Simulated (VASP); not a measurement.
# Ga4BiAs3 (P-43m) in VASP: a series of runs

The runs below take Ga4BiAs3 through single point, with r2SCAN.

All numbers are computed with VASP 6.6.1; they aren't measurements. Logs are shortened: lines on timing, memory, paths and dates and some standing lists are left out, and cuts for length are marked.

### 1 The cell of the first run

The structure is cubic, space group P-43m (No. 215). The conventional cell has a = 5.940 Å, b = 5.940 Å, c = 5.940 Å, α = 90.00°, β = 90.00°, γ = 90.00°. Ga (site symmetry 3m) has 3 As at 2.54 Å and 1 Bi at 2.68 Å within 3.3 Å. Bi (site symmetry -43m) has 4 Ga at 2.68 Å within 3.5 Å. As (site symmetry -42m) has 4 Ga at 2.54 Å within 3.3 Å.

### 2 Single point, r2SCAN

Input file POSCAR:

```
Ga4BiAs3
1.0
    5.9403950000      0.0000000000      0.0000000000
    0.0000000000      5.9403950000      0.0000000000
    0.0000000000      0.0000000000      5.9403950000
Ga Bi As
4 1 3
Direct
    0.2607210000      0.2607210000      0.2607210000
    0.2607210000      0.7392790000      0.7392790000
    0.7392790000      0.2607210000      0.7392790000
    0.7392790000      0.7392790000      0.2607210000
    0.0000000000      0.0000000000      0.0000000000
    0.5000000000      0.5000000000      0.0000000000
    0.5000000000      0.0000000000      0.5000000000
    0.0000000000      0.5000000000      0.5000000000
```

Input file INCAR.step1:

```
PREC = Accurate ; ENCUT = 520
ISMEAR = 0 ; SIGMA = 0.1
LREAL = False ; LASPH = True
NELM = 60 ; NBANDS = 51
GGA = PE ; ALGO = Normal
EDIFF = 1E-4 ; LWAVE = True
LCHARG = False
```

Input file INCAR.step2:

```
PREC = Accurate ; ENCUT = 520
EDIFF = 1E-7 ; ISMEAR = 0
SIGMA = 0.1 ; LREAL = False
LASPH = True ; NELM = 60
ALGO = Normal ; ISIF = 2
LWAVE = False ; LCHARG = False
METAGGA = R2SCAN ; LMIXTAU = True
NBANDS = 51 ; ISTART = 1
```

Input file KPOINTS:

```
regular mesh
0
Gamma
  4 4 4
```

Potentials or basis: VASP PAW PBE potentials, release 64 (Ga_d, Bi_d, As).

Launch:

```bash
$ cat potpaw_PBE.64/Ga_d/POTCAR potpaw_PBE.64/Bi_d/POTCAR potpaw_PBE.64/As/POTCAR > POTCAR
$ cp INCAR.step1 INCAR
$ mpirun -np 1 vasp_std > vasp.out
$ cp INCAR.step2 INCAR
$ mpirun -np 1 vasp_std > vasp.out
```

OUTCAR:

```text
PREC = Accurate
   ENCUT = 520
   EDIFF = 1E-7
   ISMEAR = 0
   LREAL = False
   LASPH = True
   NELM = 60
   ISIF = 2
   METAGGA = R2SCAN
   ISTART = 1

 ion  position               nearest neighbor table
   1  0.261  0.261  0.261-   6 2.54   7 2.54   8 2.54   5 2.68
   2  0.261  0.739  0.739-   6 2.54   7 2.54   8 2.54   5 2.68
   3  0.739  0.261  0.739-   6 2.54   7 2.54   8 2.54   5 2.68
   4  0.739  0.739  0.261-   6 2.54   7 2.54   8 2.54   5 2.68
   5  0.000  0.000  0.000-   1 2.68   2 2.68   3 2.68   4 2.68
   6  0.500  0.500  0.000-   1 2.54   2 2.54   3 2.54   4 2.54
   7  0.500  0.000  0.500-   1 2.54   2 2.54   3 2.54   4 2.54
   8  0.000  0.500  0.500-   1 2.54   2 2.54   3 2.54   4 2.54

  LATTYP: Found a simple cubic cell.
 ALAT       =     5.9403950000

  Lattice vectors:

 A1 = (   5.9403950000,   0.0000000000,   0.0000000000)
 A2 = (   0.0000000000,   5.9403950000,   0.0000000000)
 A3 = (   0.0000000000,   0.0000000000,   5.9403950000)

Analysis of symmetry for initial positions (statically):
=====================================================================
 Subroutine PRICEL returns:
 Original cell was already a primitive cell.

 Routine SETGRP: Setting up the symmetry group for a
 simple cubic supercell.

 Subroutine GETGRP returns: Found 24 space group operations
 (whereof 24 operations were pure point group operations)
 out of a pool of 48 trial point group operations.

The static configuration has the point symmetry T_d .

Analysis of symmetry for dynamics (positions and initial velocities):
=====================================================================
 Subroutine PRICEL returns:
 Original cell was already a primitive cell.

 Routine SETGRP: Setting up the symmetry group for a
 simple cubic supercell.

 Subroutine GETGRP returns: Found 24 space group operations
 (whereof 24 operations were pure point group operations)
 out of a pool of 48 trial point group operations.

The dynamic configuration has the point symmetry T_d .

 Subroutine INISYM returns: Found 24 space group operations
 (whereof 24 operations are pure point group operations),
 and found     1 'primitive' translations

----------------------------------------------------------------------------------------

                                     Primitive cell

  volume of cell :     209.6264

  direct lattice vectors                    reciprocal lattice vectors
     5.940395000  0.000000000  0.000000000     0.168338974  0.000000000  0.000000000
     0.000000000  5.940395000  0.000000000     0.000000000  0.168338974  0.000000000
     0.000000000  0.000000000  5.940395000     0.000000000  0.000000000  0.168338974

  length of vectors
     5.940395000  5.940395000  5.940395000     0.168338974  0.168338974  0.168338974

  position of ions in fractional coordinates (direct lattice)
     0.260721000  0.260721000  0.260721000
     0.260721000  0.739279000  0.739279000
     0.739279000  0.260721000  0.739279000
     0.739279000  0.739279000  0.260721000
     0.000000000  0.000000000  0.000000000
     0.500000000  0.500000000  0.000000000
     0.500000000  0.000000000  0.500000000
     0.000000000  0.500000000  0.500000000

  ion indices of the primitive-cell ions
   primitive index   ion index
                 1           1
                 2           2
                 3           3
                 4           4
                 5           5
                 6           6
                 7           7
                 8           8

----------------------------------------------------------------------------------------

 KPOINTS: regular mesh

Automatic generation of k-mesh.
 Grid dimensions read from file:
 generate k-points for:    4    4    4

 Generating k-lattice:

  Cartesian coordinates                     Fractional coordinates (reciprocal lattice)
     0.042084744  0.000000000  0.000000000     0.250000000  0.000000000  0.000000000
     0.000000000  0.042084744  0.000000000     0.000000000  0.250000000  0.000000000
     0.000000000  0.000000000  0.042084744     0.000000000  0.000000000  0.250000000

  Length of vectors
     0.042084744  0.042084744  0.042084744

  Shift w.r.t. Gamma in fractional coordinates (k-lattice)
     0.000000000  0.000000000  0.000000000

 Subroutine IBZKPT returns following result:
 ===========================================

 Found     10 irreducible k-points:

 Following reciprocal coordinates:
            Coordinates               Weight
  0.000000  0.000000  0.000000      1.000000
  0.250000  0.000000  0.000000      6.000000
  0.500000  0.000000  0.000000      3.000000
  0.250000  0.250000  0.000000     12.000000
  0.500000  0.250000  0.000000     12.000000
  0.500000  0.500000  0.000000      3.000000
  0.250000  0.250000  0.250000      8.000000
  0.500000  0.250000  0.250000     12.000000
  0.500000  0.500000  0.250000      6.000000
  0.500000  0.500000  0.500000      1.000000
   k-points           NKPTS =     10   k-points in BZ     NKDIM =     10   number of bands    NBANDS=     51
   number of dos      NEDOS =    301   number of ions     NIONS =      8
   total plane-waves  NPLWV = 110592
   dimension x,y,z NGX =    48 NGY =   48 NGZ =   48
   dimension x,y,z NGXF=    96 NGYF=   96 NGZF=   96
   ions per type =               4   1   3
   NGX,Y,Z   is equivalent  to a cutoff of  13.43, 13.43, 13.43 a.u.
   NGXF,Y,Z  is equivalent  to a cutoff of  26.87, 26.87, 26.87 a.u.
 SYSTEM =  unknown system
   PREC   = accura    normal or accurate (medium, high low for compatibility)
   ISTART =      1    job   : 0-new  1-cont  2-samecut
   ICHARG =      0    charge: 1-file 2-atom 10-const
   ISPIN  =      1    spin polarized calculation?
   LNONCOLLINEAR =      F non collinear calculations
   LSORBIT =      F    spin-orbit coupling
   LASPH  =      T    aspherical Exc in radial PAW
   ENCUT  =  520.0 eV  38.22 Ry    6.18 a.u.  11.05 11.05 11.05*2*pi/ulx,y,z
   NELM   =     60;   NELMIN=  2; NELMDL=  0     # of ELM steps
   EDIFF  = 0.1E-06   stopping-criterion for ELM
   LREAL  =      F    real-space projection
   EDIFFG = 0.1E-05   stopping-criterion for IOM
   NSW    =      0    number of steps for IOM
   IBRION =     -1    ionic relax: 0-MD 1-quasi-New 2-CG
   NFREE  =      0    steps in history (QN), initial steepest desc. (CG)
   ISIF   =      2    stress and relaxation
   ISYM   =      2    0-nonsym 1-usesym 2-fastsym
   POTIM  = 0.5000    time-step for ionic-motion
   TEBEG  =    0.0;   TEEND  =   0.0 temperature during run
   PSTRESS=    0.0 pullay stress
   NELECT =      82.0000    total number of electrons
   NUPDOWN=      -1.0000    fix difference up-down
   EMIN   =  10.00;   EMAX   =-10.00  energy-range for DOS
   EFERMI =   0.00;   METHOD = LEGACY
   ISMEAR =     0;   SIGMA  =   0.10  broadening in eV -4-tet -1-fermi 0-gaus
   EFERMI_NEDOS =   21; number of points for ismear=-14 and -15
   IALGO  =     38    algorithm
   IMIX   =      4    mixing-type and parameters
     AMIX     =   0.40;   BMIX     =  1.00
     AMIX_MAG =   1.60;   BMIX_MAG =  1.00
  volume/ion in A,a.u.               =      26.20       176.83
  Fermi-wavevector in a.u.,A,eV,Ry     =   1.197285  2.262540 19.503827  1.433491
  Thomas-Fermi vector in A             =   2.333204
   LORBIT       =      0    0 simple, 1 ext, 2 COOP (PROOUT), +10 PAW based schemes
   METAGGA = R2SCAN    functional components
   LHFCALC =     F    Hartree Fock is set to
   AEXX    =    0.0000 exact exchange contribution
   IVDW    =     0    specifies the selected vdW correction
   LEPSILON=     F    determine dielectric tensor
   LRPA    =     F    only Hartree local field effects (RPA)
 non-spin polarized calculation
 Gauss-broadening in eV      SIGMA  =   0.10
  energy-cutoff  :      520.00
  volume of cell :      209.63
 maximum number of plane-waves:      5660
 NGX is ok and might be reduce to    48
   NGX = 23   NGY = 23   NGZ = 23

 number of electron      81.9999930 magnetization

 Free energy of the ion-electron system (eV)
  ---------------------------------------------------
  ext. energy  EPLUGINS =         0.00000000
  ---------------------------------------------------
  free energy    TOTEN  =      -150.59638328 eV

  energy without entropy =     -150.59397203  energy(sigma->0) =     -150.59517766

 E-fermi :   3.5515     XC(G=0):  -9.8640

 val. band max:        3.5210842424   @ k =   0.0000   0.0000   0.0000
 cond. band min:       4.0637015960   @ k =   0.5000   0.5000   0.5000
 fundamental gap:      0.5426173536
 Fermi energy:         3.5515477296

 k-point     1 :       0.0000    0.0000    0.0000
  band No.  band energies     occupation
      1     -19.2314      2.00000
      2     -19.2314      2.00000
      3     -19.2314      2.00000
      4     -19.1811      2.00000
      5     -19.1811      2.00000
      6     -11.9403      2.00000
[... 43 lines left out ...]
     50       7.2013      0.00000
     51       7.2013      0.00000

 k-point     2 :       0.2500    0.0000    0.0000
  band No.  band energies     occupation
      1     -19.2315      2.00000
      2     -19.2315      2.00000
      3     -19.2314      2.00000
      4     -19.1811      2.00000
      5     -19.1810      2.00000
      6     -11.9331      2.00000
[... 43 lines left out ...]
     50       8.1147      0.00000
     51       8.1147      0.00000

 k-point     3 :       0.5000    0.0000    0.0000
  band No.  band energies     occupation
      1     -19.2315      2.00000
      2     -19.2315      2.00000
      3     -19.2314      2.00000
      4     -19.1811      2.00000
      5     -19.1809      2.00000
      6     -11.9253      2.00000
[... 43 lines left out ...]
     50       8.5639      0.00000
     51       8.5685      0.00000
[... 271 lines left out ...]
 k-point     9 :       0.5000    0.5000    0.2500
  band No.  band energies     occupation
      1     -19.2317      2.00000
      2     -19.2316      2.00000
      3     -19.2316      2.00000
      4     -19.1808      2.00000
      5     -19.1807      2.00000
      6     -11.9090      2.00000
[... 43 lines left out ...]
     50       8.4216      0.00000
     51       8.4894      0.00000

 k-point    10 :       0.5000    0.5000    0.5000
  band No.  band energies     occupation
      1     -19.2317      2.00000
      2     -19.2317      2.00000
      3     -19.2317      2.00000
      4     -19.1807      2.00000
      5     -19.1807      2.00000
      6     -11.9107      2.00000
[... 43 lines left out ...]
     50       8.0934      0.00000
     51       8.0934      0.00000

------------------------ aborting loop because EDIFF is reached ----------------------------------------

  FORCE on cell =-STRESS in cart. coord.  units (eV):
  Direction    XX          YY          ZZ          XY          YZ          ZX
  --------------------------------------------------------------------------------------
  -------------------------------------------------------------------------------------
  Total       -3.5638840     -3.5638840     -3.5638840      0.0000000     -0.0000000      0.0000000
  in kB      -27.2388124    -27.2388124    -27.2388124      0.0000000     -0.0000000      0.0000000
  external PRESSURE =     -27.2388124 kB  Pullay stress =       0.0000000 kB

 VOLUME and BASIS-vectors are now :
 -----------------------------------------------------------------------------
  energy-cutoff  :      520.00
  volume of cell :      209.63
      direct lattice vectors                 reciprocal lattice vectors
     5.940395000  0.000000000  0.000000000     0.168338974  0.000000000  0.000000000
     0.000000000  5.940395000  0.000000000     0.000000000  0.168338974  0.000000000
     0.000000000  0.000000000  5.940395000     0.000000000  0.000000000  0.168338974

 POSITION                                       TOTAL-FORCE (eV/Angst)
 -----------------------------------------------------------------------------------
      1.54879      1.54879      1.54879         0.029374      0.029374      0.029374
      1.54879      4.39161      4.39161         0.029374     -0.029374     -0.029374
      4.39161      1.54879      4.39161        -0.029374      0.029374     -0.029374
      4.39161      4.39161      1.54879        -0.029374     -0.029374      0.029374
      0.00000      0.00000      0.00000         0.000000     -0.000000     -0.000000
      2.97020      2.97020      0.00000         0.000000     -0.000000     -0.000000
      2.97020      0.00000      2.97020         0.000000     -0.000000      0.000000
      0.00000      2.97020      2.97020         0.000000     -0.000000     -0.000000
 -----------------------------------------------------------------------------------
    total drift:                               -0.000000     -0.000000     -0.000000

  FREE ENERGIE OF THE ION-ELECTRON SYSTEM (eV)
  ---------------------------------------------------
  free  energy   TOTEN  =      -150.5963832819 eV

  energy  without entropy=     -150.5939720306  energy(sigma->0) =     -150.59517766
```

It took 16 min on 1 thread of AMD EPYC, shared host; peak memory 0.38 GiB.

Results:

* Free energy: -150.5964 eV
* Pressure: -2.7 GPa
* Largest force: 0.051 eV/Å
* Band gap on the k mesh: zero (filled and empty bands touch)

Forces on the atoms (eV/Å):
```
Ga   0.029  0.029  0.029
Ga   0.029 -0.029 -0.029
Ga  -0.029  0.029 -0.029
Ga  -0.029 -0.029  0.029
Bi   0.000  0.000  0.000
As   0.000  0.000  0.000
As   0.000  0.000  0.000
As   0.000  0.000  0.000
```

Levels at points of the mesh, in eV from the Fermi level:
```
           k point  band 37  band 38  band 39  band 40  band 41  band 42  band 43  band 44  band 45  band 46
(0.00, 0.00, 0.00)    -2.58    -2.58    -0.40    -0.03    -0.03    -0.03     1.30     1.57     1.57     1.57
(0.50, 0.00, 0.00)    -3.05    -2.00    -2.00    -1.35    -1.35     1.67     2.08     2.69     3.17     4.15
(0.50, 0.50, 0.00)    -3.00    -1.77    -1.46    -0.93    -0.93     2.13     2.13     2.59     2.78     4.80
(0.50, 0.50, 0.50)    -1.43    -1.43    -0.66    -0.66    -0.66     0.51     0.51     0.51     0.96     4.36
```

Caveat: the PAW data sets were made with another functional, which shifts forces and pressure a little; spin-orbit coupling is left out, which moves the levels of the heavy elements.

### 3 Single point, r2SCAN (23.42 Å³/atom)

This run uses another cell than the first one, of 23.42 Å³/atom.

Input file POSCAR:

```
Ga4BiAs3
1.0
    5.7217521323      0.0000000000      0.0000000000
    0.0000000000      5.7217521323      0.0000000000
    0.0000000000      0.0000000000      5.7217521323
Ga Bi As
4 1 3
Direct
    0.2618547545      0.2618547545      0.2618547545
    0.2618547545      0.7381452455      0.7381452455
    0.7381452455      0.2618547545      0.7381452455
    0.7381452455      0.7381452455      0.2618547545
    0.0000000000      0.0000000000      0.0000000000
    0.5000000000      0.5000000000      0.0000000000
    0.5000000000      0.0000000000      0.5000000000
    0.0000000000      0.5000000000      0.5000000000
```

Input file INCAR.step1:

```
  ALGO = Normal
  EDIFF = 1E-4
  ENCUT = 520
  GGA = PE
  ISMEAR = 0
  LASPH = T
  LCHARG = F
  LREAL = F
  LWAVE = T
  NBANDS = 51
  NELM = 100
  PREC = Accurate
  SIGMA = 0.1
```

Input file INCAR.step2:

```
  ALGO = Normal
  EDIFF = 1E-6
  ENCUT = 520
  ISIF = 2
  ISMEAR = 0
  ISTART = 1
  LASPH = T
  LCHARG = F
  LMIXTAU = T
  LREAL = F
  LWAVE = F
  METAGGA = R2SCAN
  NBANDS = 51
  NELM = 100
  PREC = Accurate
  SIGMA = 0.1
```

Input file KPOINTS:

```
k-points
0
Gamma
  6 6 6
```

Potentials or basis: VASP PAW PBE potentials, release 64 (Ga_d, Bi_d, As).

Launch:

```bash
$ cat potpaw_PBE.64/Ga_d/POTCAR potpaw_PBE.64/Bi_d/POTCAR potpaw_PBE.64/As/POTCAR > POTCAR
$ cp INCAR.step1 INCAR
$ mpirun -np 1 vasp_std > vasp.out
$ cp INCAR.step2 INCAR
$ mpirun -np 1 vasp_std > vasp.out
```

Run time: 28 min. Hardware: 1 thread of AMD EPYC, shared host; peak memory 0.43 GiB.

Results (log left out):

- Free energy: -150.5561 eV
- Pressure: 4.4 GPa
- Largest force: 0.005 eV/Å
- Band gap on the k mesh: 0.19 eV

Forces in eV/Å, atoms in the order of the input:
```
Ga   0.003  0.003  0.003
Ga   0.003 -0.003 -0.003
Ga  -0.003  0.003 -0.003
Ga  -0.003 -0.003  0.003
Bi   0.000  0.000  0.000
As   0.000  0.000  0.000
As   0.000  0.000  0.000
As   0.000  0.000  0.000
```

Levels at points of the mesh, in eV from the valence-band top:
```
           k point  band 38  band 39  band 40  band 41  band 42  band 43  band 44  band 45
(0.00, 0.00, 0.00)    -2.97     0.00     0.00     0.00     0.19     1.27     1.52     1.52
(0.50, 0.00, 0.00)    -2.33    -2.33    -1.55    -1.55     1.63     1.98     2.96     3.50
(0.50, 0.50, 0.00)    -2.07    -1.68    -1.05    -1.05     2.33     2.33     2.95     3.08
(0.50, 0.50, 0.50)    -1.65    -0.72    -0.72    -0.72     0.79     0.79     0.79     1.32
```

Caveat: the cell stands under pressure; the PAW data sets were made with another functional, which shifts forces and pressure a little; spin-orbit coupling is left out, which moves the levels of the heavy elements.

### 4 Single point, r2SCAN (24.16 Å³/atom)

This run uses another cell than the first one, of 24.16 Å³/atom.

Input file POSCAR:

```
Ga4BiAs3
1.0
    5.7819855284      0.0000000000      0.0000000000
    0.0000000000      5.7819855284      0.0000000000
    0.0000000000      0.0000000000      5.7819855284
Ga Bi As
4 1 3
Direct
    0.2616444845      0.2616444845      0.2616444845
    0.2616444845      0.7383555155      0.7383555155
    0.7383555155      0.2616444845      0.7383555155
    0.7383555155      0.7383555155      0.2616444845
    0.0000000000      0.0000000000      0.0000000000
    0.5000000000      0.5000000000      0.0000000000
    0.5000000000      0.0000000000      0.5000000000
    0.0000000000      0.5000000000      0.5000000000
```

Input file INCAR.step1:

```
SYSTEM = Ga4BiAs3
ALGO = Normal
EDIFF = 1E-4
ENCUT = 520
GGA = PE
ISMEAR = 0
LASPH = .TRUE.
LCHARG = .FALSE.
LREAL = .FALSE.
LWAVE = .TRUE.
NBANDS = 51
NELM = 100
PREC = Accurate
SIGMA = 0.1
```

Input file INCAR.step2:

```
SYSTEM = Ga4BiAs3
ALGO = Normal
EDIFF = 1E-7
ENCUT = 520
ISIF = 2
ISMEAR = 0
ISTART = 1
LASPH = .TRUE.
LCHARG = .FALSE.
LMIXTAU = .TRUE.
LREAL = .FALSE.
LWAVE = .FALSE.
METAGGA = R2SCAN
NBANDS = 51
NELM = 100
PREC = Accurate
SIGMA = 0.1
```

Input file KPOINTS:

```
k-points
0
G
  6 6 6
  0 0 0
```

Launch:

```bash
$ cat potpaw_PBE.64/Ga_d/POTCAR potpaw_PBE.64/Bi_d/POTCAR potpaw_PBE.64/As/POTCAR > POTCAR
$ cp INCAR.step1 INCAR
$ mpirun -np 1 vasp_std > vasp.out
$ cp INCAR.step2 INCAR
$ mpirun -np 1 vasp_std > vasp.out
```

It took 32 min on 1 thread of AMD EPYC, shared host; peak memory 0.44 GiB.

Results (log left out):

```
Free energy            : -150.6748 eV
Pressure               : 2.0 GPa
Band gap on the k mesh : 0.06 eV
```

Levels at points of the mesh, in eV from the valence-band top:
| k point | band 37 | band 38 | band 39 | band 40 | band 41 | band 42 | band 43 | band 44 | band 45 | band 46 |
| --- | --- | --- | --- | --- | --- | --- | --- | --- | --- | --- |
| (0.00, 0.00, 0.00) | -2.85 | -2.85 | 0.00 | 0.00 | 0.00 | 0.06 | 1.25 | 1.54 | 1.54 | 1.54 |
| (0.50, 0.00, 0.00) | -3.32 | -2.23 | -2.23 | -1.48 | -1.48 | 1.65 | 2.02 | 2.89 | 3.42 | 4.51 |
| (0.50, 0.50, 0.00) | -3.28 | -1.98 | -1.61 | -1.00 | -1.00 | 2.29 | 2.29 | 2.86 | 3.01 | 4.94 |
| (0.50, 0.50, 0.50) | -1.58 | -1.58 | -0.69 | -0.69 | -0.69 | 0.71 | 0.71 | 0.71 | 1.22 | 4.37 |

Caveat: the smearing spreads over this small gap; the PAW data sets were made with another functional, which shifts forces and pressure a little; spin-orbit coupling is left out, which moves the levels of the heavy elements.

[end of part 1 of 2]

The gap in the log of VASP goes by the Fermi energy; the results here count the filled bands.